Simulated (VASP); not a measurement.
# MnRh (Pm-3m) in VASP: a series of runs

MnRh is run at these levels: PBEsol; tasks: single point.

Everything below comes from runs of VASP 6.6.1. Logs are shortened: lines on timing, memory, paths and dates and some standing lists are left out, and cuts for length are marked.

## 1. The cell of the first run

The structure is cubic, space group Pm-3m (No. 221). Conventional cell: a = 3.164 Å, b = 3.164 Å, c = 3.164 Å, α = 90.00°, β = 90.00°, γ = 90.00°. Within 3.6 Å of Mn (site symmetry m-3m) lie 8 Rh at 2.74 Å and 6 Mn at 3.16 Å. Rh (site symmetry m-3m) has 8 Mn at 2.74 Å and 6 Rh at 3.16 Å within 3.6 Å.

## 2. Single point, PBEsol, collinear spin, ferromagnetic start (15.83 Å³/atom)

Input file INCAR:

```
  PREC = Accurate
  ENCUT = 520
  EDIFF = 1E-6
  ISMEAR = 0
  SIGMA = 0.15
  LREAL = F
  LASPH = T
  NELM = 150
  ALGO = Normal
  ISIF = 2
  LWAVE = F
  LCHARG = T
  ISPIN = 2
  MAGMOM = 1.4 0.4
  LORBIT = 11
  NUPDOWN = 1.8
  LMAXMIX = 4
  GGA = PS
  LELF = T
  LVHAR = T
  NBANDS = 25
```

Input file KPOINTS:

```
Automatic mesh
0
Gamma
  16 16 16
```

Input file POSCAR:

```
MnRh
1.0
    3.1636511768      0.0000000000      0.0000000000
    0.0000000000      3.1636511768      0.0000000000
    0.0000000000      0.0000000000      3.1636511768
Mn Rh
1 1
Direct
    0.0000000000      0.0000000000      0.0000000000
    0.5000000000      0.5000000000      0.5000000000
```

Potentials or basis: VASP PAW PBE potentials, release 64 (Mn_pv, Rh_pv).

The run is started by

```bash
$ cat potpaw_PBE.64/Mn_pv/POTCAR potpaw_PBE.64/Rh_pv/POTCAR > POTCAR
$ mpirun -np 1 vasp_std > vasp.out
```

OUTCAR:

```text
PREC = Accurate
   ENCUT = 520
   EDIFF = 1E-6
   ISMEAR = 0
   LREAL = F
   LASPH = T
   NELM = 150
   ISIF = 2
   ISPIN = 2
   LORBIT = 11
   NUPDOWN = 1.8
   GGA = PS

 ion  position               nearest neighbor table
   1  0.000  0.000  0.000-   2 2.74   2 2.74   2 2.74   2 2.74   2 2.74   2 2.74   2 2.74   2 2.74

   2  0.500  0.500  0.500-   1 2.74   1 2.74   1 2.74   1 2.74   1 2.74   1 2.74   1 2.74   1 2.74

  LATTYP: Found a simple cubic cell.
 ALAT       =     3.1636511768

  Lattice vectors:

 A1 = (   3.1636511768,   0.0000000000,   0.0000000000)
 A2 = (   0.0000000000,   3.1636511768,   0.0000000000)
 A3 = (   0.0000000000,   0.0000000000,   3.1636511768)

Analysis of symmetry for initial positions (statically):
=====================================================================
 Subroutine PRICEL returns:
 Original cell was already a primitive cell.

 Routine SETGRP: Setting up the symmetry group for a
 simple cubic supercell.

 Subroutine GETGRP returns: Found 48 space group operations
 (whereof 48 operations were pure point group operations)
 out of a pool of 48 trial point group operations.

The static configuration has the point symmetry O_h .

Analysis of symmetry for dynamics (positions and initial velocities):
=====================================================================
 Subroutine PRICEL returns:
 Original cell was already a primitive cell.

 Routine SETGRP: Setting up the symmetry group for a
 simple cubic supercell.

 Subroutine GETGRP returns: Found 48 space group operations
 (whereof 48 operations were pure point group operations)
 out of a pool of 48 trial point group operations.

The dynamic configuration has the point symmetry O_h .

Analysis of structural, dynamic, and magnetic symmetry:
=====================================================================
 Subroutine PRICEL returns:
 Original cell was already a primitive cell.

 Routine SETGRP: Setting up the symmetry group for a
 simple cubic supercell.

 Subroutine GETGRP returns: Found 48 space group operations
 (whereof 48 operations were pure point group operations)
 out of a pool of 48 trial point group operations.

The overall configuration has the point symmetry O_h .

 Subroutine INISYM returns: Found 48 space group operations
 (whereof 48 operations are pure point group operations),
 and found     1 'primitive' translations

----------------------------------------------------------------------------------------

                                     Primitive cell
[... 108 lines left out ...]
   IALGO  =     38    algorithm
   IMIX   =      4    mixing-type and parameters
     AMIX     =   0.40;   BMIX     =  1.00
     AMIX_MAG =   1.60;   BMIX_MAG =  1.00
  volume/ion in A,a.u.               =      15.83       106.84
  Fermi-wavevector in a.u.,A,eV,Ry     =   1.571348  2.969416 33.594595  2.469133
  Thomas-Fermi vector in A             =   2.672945
   LORBIT       =     11    0 simple, 1 ext, 2 COOP (PROOUT), +10 PAW based schemes
   GGA     = PS    functional components
   LHFCALC =     F    Hartree Fock is set to
   AEXX    =    0.0000 exact exchange contribution
   IVDW    =     0    specifies the selected vdW correction
   LEPSILON=     F    determine dielectric tensor
   LRPA    =     F    only Hartree local field effects (RPA)
 spin polarized calculation
 Gauss-broadening in eV      SIGMA  =   0.15
  energy-cutoff  :      520.00
  volume of cell :       31.66
 maximum number of plane-waves:       876
 NGX is ok and might be reduce to    24
   NGX = 11   NGY = 11   NGZ = 11

 number of electron      27.9999981 magnetization       1.7999997

 Free energy of the ion-electron system (eV)
  ---------------------------------------------------
  ext. energy  EPLUGINS =         0.00000000
  ---------------------------------------------------
  free energy    TOTEN  =       -16.60969413 eV

  energy without entropy =      -16.55803383  energy(sigma->0) =      -16.58386398

 E-fermi :   8.3475     XC(G=0): -12.6205

 val. band max:        8.3446638931   @ k =   0.3125   0.1250   0.0000
 cond. band min:       7.3848751371   @ k =   0.5000   0.3125   0.3125
 fundamental gap:     -0.9597887559
 Fermi energy:         7.3819270158

 spin component 1

 k-point     1 :       0.0000    0.0000    0.0000
  band No.  band energies     occupation
      1     -41.1874      1.00000
      2     -41.1874      1.00000
      3     -41.1874      1.00000
      4     -38.1788      1.00000
      5     -38.1788      1.00000
      6     -38.1788      1.00000
[... 661 lines left out ...]
     24      24.4425      0.00000
     25      25.5968      0.00000

 [... further k-points ...]

 spin component 2

 k-point     1 :       0.0000    0.0000    0.0000
  band No.  band energies     occupation
      1     -38.7449      1.00000
      2     -38.7449      1.00000
      3     -38.7449      1.00000
      4     -38.4807      1.00000
      5     -38.4807      1.00000
      6     -38.4807      1.00000
[... 661 lines left out ...]
     24      24.5039      0.00000
     25      25.9918      0.00000

 [... further k-points ...]
[... 5 lines left out ...]
  --------------------------------------------------------------------------------------
  -------------------------------------------------------------------------------------
  Total       -5.7993293     -5.7993293     -5.7993293      0.0000000      0.0000000     -0.0000000
  in kB     -293.4422023   -293.4422023   -293.4422023      0.0000000      0.0000000     -0.0000000
  external PRESSURE =    -293.4422023 kB  Pullay stress =       0.0000000 kB

 VOLUME and BASIS-vectors are now :
 -----------------------------------------------------------------------------
  energy-cutoff  :      520.00
  volume of cell :       31.66
      direct lattice vectors                 reciprocal lattice vectors
     3.163651177  0.000000000  0.000000000     0.316090474  0.000000000  0.000000000
     0.000000000  3.163651177  0.000000000     0.000000000  0.316090474  0.000000000
     0.000000000  0.000000000  3.163651177     0.000000000  0.000000000  0.316090474

 POSITION                                       TOTAL-FORCE (eV/Angst)
 -----------------------------------------------------------------------------------
      0.00000      0.00000      0.00000         0.000000      0.000000      0.000000
      1.58183      1.58183      1.58183         0.000000      0.000000      0.000000
 -----------------------------------------------------------------------------------
    total drift:                                0.000000      0.000000     -0.000000

  FREE ENERGIE OF THE ION-ELECTRON SYSTEM (eV)
  ---------------------------------------------------
  free  energy   TOTEN  =       -16.6096941251 eV

  energy  without entropy=      -16.5580338289  energy(sigma->0) =      -16.58386398

 total charge

# of ion       s       p       d       tot
------------------------------------------
    1        0.307   6.214   4.933  11.454
    2        0.364   6.214   7.006  13.584
--------------------------------------------------
tot          0.671  12.428  11.939  25.038

 magnetization (x)

# of ion       s       p       d       tot
------------------------------------------
    1        0.010   0.004   2.465   2.478
    2       -0.037  -0.030  -0.632  -0.699
--------------------------------------------------
tot         -0.027  -0.027   1.833   1.780
```

stdout:

```text
POSCAR found type information on POSCAR MnRh
 POSCAR found :  2 types and       2 ions
 scaLAPACK will be used
 -----------------------------------------------------------------------------
|                                                                             |
|                                                                             |
|     You enforced a specific xc type in the INCAR file but a different       |
|     I HOPE YOU KNOW WHAT YOU ARE DOING!                                     |
|                                                                             |
 -----------------------------------------------------------------------------

 LDA part: xc-table for (Slater+PW92), standard interpolation
 POSCAR, INCAR and KPOINTS ok, starting setup
 FFT: planning ... GRIDC
 FFT: planning ... GRID_SOFT
 FFT: planning ... GRID
 WAVECAR not read
 entering main loop
```

It took 91 s on 1 thread of Intel Xeon Platinum 8488C (Sapphire Rapids), shared host; peak memory 0.3 GiB.

What came out:

```
Free energy                                           : -16.6097 eV
Pressure                                              : -29.3 GPa
Net moment                                            : 1.80 μB per cell
Site moments                                          : Mn +2.48; Rh -0.70 μB
Valence electrons inside the program's atomic spheres : Mn 11.45; Rh 13.58
```

Caveat: the cell stands under tension; the PAW data sets were made with another functional, which shifts forces and pressure a little; the total moment is fixed, so each spin has its own Fermi level and the state may be an excited one.

## 3. Single point, PBEsol, collinear spin, ferromagnetic start (15.83 Å³/atom)

Input file INCAR:

```
SYSTEM = MnRh
  ALGO = Normal
  EDIFF = 1E-7
  ENCUT = 520
  GGA = PS
  ISIF = 2
  ISMEAR = 0
  ISPIN = 2
  LASPH = .TRUE.
  LCHARG = .FALSE.
  LMAXMIX = 4
  LORBIT = 11
  LREAL = .FALSE.
  LWAVE = .FALSE.
  MAGMOM = 3.5 1
  NBANDS = 25
  NELM = 150
  NUPDOWN = 4.5
  PREC = Accurate
  SIGMA = 0.15
```

Input file KPOINTS:

```
k-points
0
G
  16 16 16
  0 0 0
```

POSCAR is that of step 2.

Potentials or basis: VASP PAW PBE potentials, release 64 (Mn_pv, Rh_pv).

The run is started by

```bash
$ cat potpaw_PBE.64/Mn_pv/POTCAR potpaw_PBE.64/Rh_pv/POTCAR > POTCAR
$ mpirun -np 1 vasp_std > vasp.out
```

OUTCAR:

```text
SYSTEM = MnRh
   EDIFF = 1E-7
   ENCUT = 520
   GGA = PS
   ISIF = 2
   ISMEAR = 0
   ISPIN = 2
   LASPH = .TRUE.
   LORBIT = 11
   LREAL = .FALSE.
   NELM = 150
   NUPDOWN = 4.5
   PREC = Accurate

 ion  position               nearest neighbor table
   1  0.000  0.000  0.000-   2 2.74   2 2.74   2 2.74   2 2.74   2 2.74   2 2.74   2 2.74   2 2.74

   2  0.500  0.500  0.500-   1 2.74   1 2.74   1 2.74   1 2.74   1 2.74   1 2.74   1 2.74   1 2.74

  LATTYP: Found a simple cubic cell.
 ALAT       =     3.1636511768

  Lattice vectors:

 A1 = (   3.1636511768,   0.0000000000,   0.0000000000)
 A2 = (   0.0000000000,   3.1636511768,   0.0000000000)
 A3 = (   0.0000000000,   0.0000000000,   3.1636511768)

Analysis of symmetry for initial positions (statically):
=====================================================================
 Subroutine PRICEL returns:
 Original cell was already a primitive cell.

 Routine SETGRP: Setting up the symmetry group for a
 simple cubic supercell.

[... 871 lines left out ...]
      4     -37.6084      1.00000
      5     -37.6084      1.00000
      6     -37.6084      1.00000
[... 661 lines left out ...]
     24      24.7917      0.00000
     25      26.2882      0.00000

 [... further k-points ...]

------------------------ aborting loop because EDIFF is reached ----------------------------------------

  FORCE on cell =-STRESS in cart. coord.  units (eV):
  Direction    XX          YY          ZZ          XY          YZ          ZX
  --------------------------------------------------------------------------------------
  -------------------------------------------------------------------------------------
  Total       -4.1667234     -4.1667234     -4.1667234      0.0000000      0.0000000     -0.0000000
  in kB     -210.8334289   -210.8334289   -210.8334289      0.0000000      0.0000000     -0.0000000
  external PRESSURE =    -210.8334289 kB  Pullay stress =       0.0000000 kB

 VOLUME and BASIS-vectors are now :
 -----------------------------------------------------------------------------
  energy-cutoff  :      520.00
  volume of cell :       31.66
      direct lattice vectors                 reciprocal lattice vectors
     3.163651177  0.000000000  0.000000000     0.316090474  0.000000000  0.000000000
     0.000000000  3.163651177  0.000000000     0.000000000  0.316090474  0.000000000
     0.000000000  0.000000000  3.163651177     0.000000000  0.000000000  0.316090474

 POSITION                                       TOTAL-FORCE (eV/Angst)
 -----------------------------------------------------------------------------------
      0.00000      0.00000      0.00000         0.000000      0.000000      0.000000
      1.58183      1.58183      1.58183         0.000000      0.000000      0.000000
 -----------------------------------------------------------------------------------
    total drift:                                0.000000      0.000000     -0.000000

  FREE ENERGIE OF THE ION-ELECTRON SYSTEM (eV)
  ---------------------------------------------------
  free  energy   TOTEN  =       -17.5471000175 eV

  energy  without entropy=      -17.5223857058  energy(sigma->0) =      -17.53474286

 total charge

# of ion       s       p       d       tot
------------------------------------------
    1        0.318   6.220   4.883  11.421
    2        0.345   6.188   7.137  13.670
--------------------------------------------------
tot          0.663  12.408  12.019  25.090

 magnetization (x)

# of ion       s       p       d       tot
------------------------------------------
    1        0.025   0.026   3.723   3.774
    2       -0.019   0.007   0.556   0.545
--------------------------------------------------
tot          0.006   0.033   4.279   4.318
```

Wall time 89 s (1 thread of Intel Xeon Platinum 8488C (Sapphire Rapids), shared host); peak memory 0.3 GiB.

What came out:

```yaml
Free_energy: -17.5471 eV
Pressure: -21.1 GPa
Net_moment: 4.50 μB per cell
Site_moments: Mn +3.77; Rh +0.55 μB
Valence_electrons_inside_the_program's_atomic_spheres: Mn 11.42; Rh 13.67
```

Caveat: the cell stands under tension; the PAW data sets were made with another functional, which shifts forces and pressure a little; the total moment is fixed, so each spin has its own Fermi level and the state may be an excited one.

## 4. Single point, PBEsol, collinear spin, ferromagnetic start (13.33 Å³/atom)

This run uses another cell than the first one, of 13.33 Å³/atom.

Input file INCAR:

```
  PREC = Accurate
  ENCUT = 520
  EDIFF = 1E-6
  ISMEAR = 0
  SIGMA = 0.15
  LREAL = F
  LASPH = T
  NELM = 150
  ALGO = Normal
  ISIF = 2
  LWAVE = F
  LCHARG = F
  ISPIN = 2
  MAGMOM = 0.35 0.1
  LORBIT = 11
  NUPDOWN = 0.45
  LMAXMIX = 4
  GGA = PS
  NBANDS = 25
```

Input file KPOINTS:

```
regular mesh
0
Gamma
  16 16 16
```

Input file POSCAR:

```
MnRh
1.0
    2.9874929526      0.0000000000      0.0000000000
    0.0000000000      2.9874929526      0.0000000000
    0.0000000000      0.0000000000      2.9874929526
Mn Rh
1 1
Direct
    0.0000000000      0.0000000000      0.0000000000
    0.5000000000      0.5000000000      0.5000000000
```

The run is started by

```bash
$ cat potpaw_PBE.64/Mn_pv/POTCAR potpaw_PBE.64/Rh_pv/POTCAR > POTCAR
$ mpirun -np 1 vasp_std > vasp.out
```

Wall time 2.4 min (1 thread of Intel Xeon 8259CL, shared host); peak memory 0.28 GiB.

The run converged. Its results:

```yaml
Free_energy: -16.9869 eV
Pressure: -17.9 GPa
Net_moment: 0.45 μB per cell
Site_moments: Mn +0.56; Rh -0.11 μB
Valence_electrons_inside_the_program's_atomic_spheres: Mn 11.69; Rh 13.78
```

Caveat: the cell stands under tension; the PAW data sets were made with another functional, which shifts forces and pressure a little; the total moment is fixed, so each spin has its own Fermi level and the state may be an excited one.

[end of part 1 of 2]
